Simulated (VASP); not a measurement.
# MgZn2 (Fd-3m) in VASP: a series of runs

MgZn2 is run at these levels: r2SCAN; tasks: single point, relaxation of cell and atoms.

Everything below comes from runs of VASP 6.6.1. Logs are shortened: lines on timing, memory, paths and dates and some standing lists are left out, and cuts for length are marked.

## Step 1: The cell of the first run

It takes space group Fd-3m (No. 227, cubic). The conventional cell has a = 7.276 Å, b = 7.276 Å, c = 7.276 Å, α = 90.00°, β = 90.00°, γ = 90.00°. Mg (site symmetry -43m) has 12 Zn at 3.02 Å and 4 Mg at 3.15 Å within 4.0 Å. Within 3.4 Å of Zn (site symmetry -3m) lie 6 Zn at 2.57 Å and 6 Mg at 3.02 Å.

## Step 2: Single point, r2SCAN

The input, POSCAR:

```
MgZn2
1.0
    0.0000000000      3.6378407460      3.6378407460
    3.6378407460      0.0000000000      3.6378407460
    3.6378407460      3.6378407460      0.0000000000
Mg Zn
2 4
Direct
    0.7500000000      0.7500000000      0.7500000000
    0.5000000000      0.5000000000      0.5000000000
    0.1250000000      0.1250000000      0.1250000000
    0.6250000000      0.1250000000      0.1250000000
    0.1250000000      0.1250000000      0.6250000000
    0.1250000000      0.6250000000      0.1250000000
```

The input, INCAR.step1:

```
SYSTEM = MgZn2
  PREC = Accurate
  ENCUT = 520
  ISMEAR = -1
  SIGMA = 0.1
  LREAL = .False.
  LASPH = .True.
  NELM = 60
  NBANDS = 35
  GGA = PE
  ALGO = Normal
  EDIFF = 1E-4
  LWAVE = .True.
  LCHARG = .False.
```

The input, INCAR.step2:

```
SYSTEM = MgZn2
  PREC = Accurate
  ENCUT = 520
  EDIFF = 1E-6
  ISMEAR = -1
  SIGMA = 0.1
  LREAL = .False.
  LASPH = .True.
  NELM = 60
  ALGO = Normal
  ISIF = 2
  LWAVE = .False.
  LCHARG = .False.
  METAGGA = R2SCAN
  LMIXTAU = .True.
  NBANDS = 35
  ISTART = 1
```

The input, KPOINTS:

```
Automatic mesh
0
Gamma
  6 6 6
  0 0 0
```

Potentials or basis: VASP PAW PBE potentials, release 64 (Mg, Zn).

Started as:

```bash
cat potpaw_PBE.64/Mg/POTCAR potpaw_PBE.64/Zn/POTCAR > POTCAR
cp INCAR.step1 INCAR
mpirun -np 1 vasp_std > vasp.out
cp INCAR.step2 INCAR
mpirun -np 1 vasp_std > vasp.out
```

OUTCAR:

```text
SYSTEM = MgZn2
   PREC = Accurate
   ENCUT = 520
   EDIFF = 1E-6
   ISMEAR = -1
   LREAL = .False.
   LASPH = .True.
   NELM = 60
   ISIF = 2
   METAGGA = R2SCAN
   ISTART = 1

 ion  position               nearest neighbor table
   1  0.750  0.750  0.750-   4 3.02   6 3.02   5 3.02   3 3.02   4 3.02   6 3.02   3 3.02   4 3.02
                             3 3.02   6 3.02   5 3.02   5 3.02   2 3.15   2 3.15   2 3.15   2 3.15
   2  0.500  0.500  0.500-   4 3.02   6 3.02   3 3.02   4 3.02   3 3.02   4 3.02   6 3.02   3 3.02
                             5 3.02   6 3.02   5 3.02   5 3.02   1 3.15   1 3.15   1 3.15   1 3.15
   3  0.125  0.125  0.125-   4 2.57   5 2.57   6 2.57   5 2.57   6 2.57   4 2.57   2 3.02   1 3.02
                             2 3.02   1 3.02   2 3.02   1 3.02
   4  0.625  0.125  0.125-   3 2.57   5 2.57   6 2.57   3 2.57   5 2.57   6 2.57   1 3.02   2 3.02
                             1 3.02   2 3.02   1 3.02   2 3.02
   5  0.125  0.125  0.625-   3 2.57   3 2.57   4 2.57   6 2.57   6 2.57   4 2.57   1 3.02   2 3.02
                             2 3.02   1 3.02   2 3.02   1 3.02
   6  0.125  0.625  0.125-   3 2.57   5 2.57   3 2.57   4 2.57   5 2.57   4 2.57   1 3.02   2 3.02
                             2 3.02   1 3.02   2 3.02   1 3.02

  LATTYP: Found a face centered cubic cell.
 ALAT       =     7.2756814920

  Lattice vectors:

 A1 = (   0.0000000000,   3.6378407460,   3.6378407460)
 A2 = (   3.6378407460,   0.0000000000,   3.6378407460)
 A3 = (   3.6378407460,   3.6378407460,   0.0000000000)

Analysis of symmetry for initial positions (statically):
=====================================================================
 Subroutine PRICEL returns:
 Original cell was already a primitive cell.

 Routine SETGRP: Setting up the symmetry group for a
 face centered cubic supercell.

 Subroutine GETGRP returns: Found 48 space group operations
 (whereof 24 operations were pure point group operations)
 out of a pool of 48 trial point group operations.

The static configuration has the point symmetry T_d .
 The point group associated with its full space group is O_h .

Analysis of symmetry for dynamics (positions and initial velocities):
=====================================================================
 Subroutine PRICEL returns:
 Original cell was already a primitive cell.

 Routine SETGRP: Setting up the symmetry group for a
 face centered cubic supercell.

 Subroutine GETGRP returns: Found 48 space group operations
 (whereof 24 operations were pure point group operations)
 out of a pool of 48 trial point group operations.
[... 104 lines left out ...]
   NSW    =      0    number of steps for IOM
   IBRION =     -1    ionic relax: 0-MD 1-quasi-New 2-CG
   NFREE  =      0    steps in history (QN), initial steepest desc. (CG)
   ISIF   =      2    stress and relaxation
   ISYM   =      2    0-nonsym 1-usesym 2-fastsym
   POTIM  = 0.5000    time-step for ionic-motion
   TEBEG  =    0.0;   TEEND  =   0.0 temperature during run
   PSTRESS=    0.0 pullay stress
   NELECT =      52.0000    total number of electrons
   NUPDOWN=      -1.0000    fix difference up-down
   EMIN   =  10.00;   EMAX   =-10.00  energy-range for DOS
   EFERMI =   0.00;   METHOD = LEGACY
   ISMEAR =    -1;   SIGMA  =   0.10  broadening in eV -4-tet -1-fermi 0-gaus
   EFERMI_NEDOS =   21; number of points for ismear=-14 and -15
   IALGO  =     38    algorithm
   IMIX   =      4    mixing-type and parameters
     AMIX     =   0.40;   BMIX     =  1.00
     AMIX_MAG =   1.60;   BMIX_MAG =  1.00
  volume/ion in A,a.u.               =      16.05       108.29
  Fermi-wavevector in a.u.,A,eV,Ry     =   1.333180  2.519346 24.182588  1.777370
  Thomas-Fermi vector in A             =   2.462058
   LORBIT       =      0    0 simple, 1 ext, 2 COOP (PROOUT), +10 PAW based schemes
   METAGGA = R2SCAN    functional components
   LHFCALC =     F    Hartree Fock is set to
   AEXX    =    0.0000 exact exchange contribution
   IVDW    =     0    specifies the selected vdW correction
   LEPSILON=     F    determine dielectric tensor
   LRPA    =     F    only Hartree local field effects (RPA)
 non-spin polarized calculation
  energy-cutoff  :      520.00
  volume of cell :       96.29
 maximum number of plane-waves:      2637
 NGX is ok and might be reduce to    40
   NGX = 19   NGY = 19   NGZ = 19

 number of electron      52.0000022 magnetization

 Free energy of the ion-electron system (eV)
  ---------------------------------------------------
  ext. energy  EPLUGINS =         0.00000000
  ---------------------------------------------------
  free energy    TOTEN  =       -44.82991850 eV

  energy without entropy =      -44.76920819  energy(sigma->0) =      -44.79956334

 E-fermi :   3.5898     XC(G=0): -11.6512

 val. band max:        3.5798712156   @ k =   0.5000   0.1667   0.0000
 cond. band min:       3.6381066750   @ k =   0.1667   0.0000   0.0000
 fundamental gap:      0.0582354594
 Fermi energy:         3.5897753585

 k-point     1 :       0.0000    0.0000    0.0000
  band No.  band energies     occupation
      1      -7.1428      2.00000
      2      -5.5415      2.00000
      3      -5.2962      2.00000
      4      -5.2962      2.00000
      5      -5.2962      2.00000
      6      -5.0302      2.00000
[... 597 lines left out ...]
     34      10.3768      0.00000
     35      10.9505      0.00000

------------------------ aborting loop because EDIFF is reached ----------------------------------------

  FORCE on cell =-STRESS in cart. coord.  units (eV):
  Direction    XX          YY          ZZ          XY          YZ          ZX
  --------------------------------------------------------------------------------------
  -------------------------------------------------------------------------------------
  Total        0.0786113      0.0786113      0.0786113      0.0000000      0.0000000      0.0000000
  in kB        1.3080804      1.3080804      1.3080804      0.0000000      0.0000000      0.0000000
  external PRESSURE =       1.3080804 kB  Pullay stress =       0.0000000 kB

 VOLUME and BASIS-vectors are now :
 -----------------------------------------------------------------------------
  energy-cutoff  :      520.00
  volume of cell :       96.29
      direct lattice vectors                 reciprocal lattice vectors
     0.000000000  3.637840746  3.637840746    -0.137444169  0.137444169  0.137444169
     3.637840746  0.000000000  3.637840746     0.137444169 -0.137444169  0.137444169
     3.637840746  3.637840746  0.000000000     0.137444169  0.137444169 -0.137444169

 POSITION                                       TOTAL-FORCE (eV/Angst)
 -----------------------------------------------------------------------------------
      5.45676      5.45676      5.45676         0.000000      0.000000     -0.000000
      3.63784      3.63784      3.63784         0.000000      0.000000     -0.000000
      0.90946      0.90946      0.90946         0.000000     -0.000000      0.000000
      0.90946      2.72838      2.72838        -0.000000     -0.000000      0.000000
      2.72838      2.72838      0.90946         0.000000     -0.000000      0.000000
      2.72838      0.90946      2.72838        -0.000000     -0.000000      0.000000
 -----------------------------------------------------------------------------------
    total drift:                                0.000000     -0.000000      0.000000

  FREE ENERGIE OF THE ION-ELECTRON SYSTEM (eV)
  ---------------------------------------------------
  free  energy   TOTEN  =       -44.8299185001 eV

  energy  without entropy=      -44.7692081873  energy(sigma->0) =      -44.79956334
```

OSZICAR.step1:

```text
N       E                     dE             d eps       ncg     rms          rms(c)
DAV:   1     0.316282519324E+03    0.31628E+03   -0.24374E+04  1120   0.201E+03
DAV:   2     0.130114559513E+02   -0.30327E+03   -0.29356E+03  1120   0.390E+02
DAV:   3    -0.851202979071E+01   -0.21523E+02   -0.21266E+02  1221   0.112E+02
DAV:   4    -0.886489305969E+01   -0.35286E+00   -0.35250E+00  1229   0.145E+01
DAV:   5    -0.886724120296E+01   -0.23481E-02   -0.23481E-02  1237   0.982E-01    0.658E+00
DAV:   6    -0.825589806578E+01    0.61134E+00   -0.33519E+00  1326   0.304E+01    0.484E+00
DAV:   7    -0.821388371474E+01    0.42014E-01   -0.20239E-01  1343   0.617E+00    0.242E+00
DAV:   8    -0.819495749741E+01    0.18926E-01   -0.13764E-02  1226   0.752E-01    0.140E-01
DAV:   9    -0.819449238099E+01    0.46512E-03   -0.14888E-03  1454   0.497E-01    0.709E-02
DAV:  10    -0.819449275726E+01   -0.37626E-06   -0.32183E-04  1053   0.116E-01
   1 F= -.81944928E+01 E0= -.81615173E+01  d E =-.659508E-01
```

Wall time 5.3 min (1 thread of Intel Xeon 8259CL, shared host); peak memory 0.27 GiB.

Results:

```yaml
Free_energy: -44.8299 eV
Pressure: 0.1 GPa
Band_gap_on_the_k_mesh: zero (bands 26 and 27 overlap by 2.43 eV)
```

Caveat: the PAW data sets were made with another functional, which shifts forces and pressure a little.

## Step 3: Relaxation of cell and atoms, r2SCAN

This run uses another cell than the first one, of 16.10 Å³/atom.

POSCAR: that of step 2 with these lines changed.

```diff
@@ -2,5 +2,5 @@
 1.0
-    0.0000000000      3.6378407460      3.6378407460
-    3.6378407460      0.0000000000      3.6378407460
-    3.6378407460      3.6378407460      0.0000000000
+    0.0000000000      3.6420500000      3.6420500000
+    3.6420500000      0.0000000000      3.6420500000
+    3.6420500000      3.6420500000      0.0000000000
 Mg Zn
```

The input, INCAR.step1:

```
SYSTEM = MgZn2
  ALGO = Normal
  EDIFF = 1E-4
  ENCUT = 600
  GGA = PE
  ISMEAR = -1
  LASPH = .TRUE.
  LCHARG = .FALSE.
  LREAL = .FALSE.
  LWAVE = .TRUE.
  NELM = 100
  PREC = Accurate
  SIGMA = 0.1
```

The input, INCAR.step2:

```
SYSTEM = MgZn2
  ALGO = Normal
  EDIFF = 1E-6
  EDIFFG = -0.03
  ENCUT = 600
  IBRION = 2
  ISIF = 3
  ISMEAR = -1
  ISTART = 1
  LASPH = .TRUE.
  LCHARG = .FALSE.
  LMIXTAU = .TRUE.
  LREAL = .FALSE.
  LWAVE = .FALSE.
  METAGGA = R2SCAN
  NELM = 100
  NSW = 80
  PREC = Accurate
  SIGMA = 0.1
```

The input, KPOINTS:

```
k-points
0
G
  6 6 6
  0 0 0
```

Potentials or basis: VASP PAW PBE potentials, release 64 (Mg, Zn).

Started as:

```bash
cat potpaw_PBE.64/Mg/POTCAR potpaw_PBE.64/Zn/POTCAR > POTCAR
cp INCAR.step1 INCAR
mpirun -np 1 vasp_std > vasp.out
cp INCAR.step2 INCAR
mpirun -np 1 vasp_std > vasp.out
```

Run time: 8.3 min. Hardware: 1 thread of Intel Xeon 8259CL, shared host; peak memory 0.31 GiB.

Results (log left out):

| Quantity | Value |
| --- | --- |
| Free energy | -44.8327 eV |
| Pressure after relaxing | -0.1 GPa |
| Band gap on the k mesh | zero (bands 26 and 27 overlap by 2.42 eV) |

Final structure:
```
Mg Zn
1.0
     0.00000    3.64205    3.64205
     3.64205    0.00000    3.64205
     3.64205    3.64205    0.00000
Mg Zn
2 4
Direct
  0.75000 0.75000 0.75000
  0.50000 0.50000 0.50000
  0.12500 0.12500 0.12500
  0.62500 0.12500 0.12500
  0.12500 0.12500 0.62500
  0.12500 0.62500 0.12500
```

Levels at points of the mesh, in eV from the Fermi level:
```
           k point  band 23  band 24  band 25  band 26  band 27  band 28  band 29  band 30
(0.00, 0.00, 0.00)    -1.75    -1.75    -1.75    -0.11    -0.11    -0.11     1.01     1.01
(0.50, 0.00, 0.00)    -2.91    -1.72    -1.72    -1.61    -1.61     1.05     3.73     3.73
(0.50, 0.50, 0.00)    -3.86    -3.86    -3.32    -3.32     4.60     4.60     5.16     5.16
```

Caveat: the relaxation stopped at its first step, so nothing moved; the PAW data sets were made with another functional, which shifts forces and pressure a little.
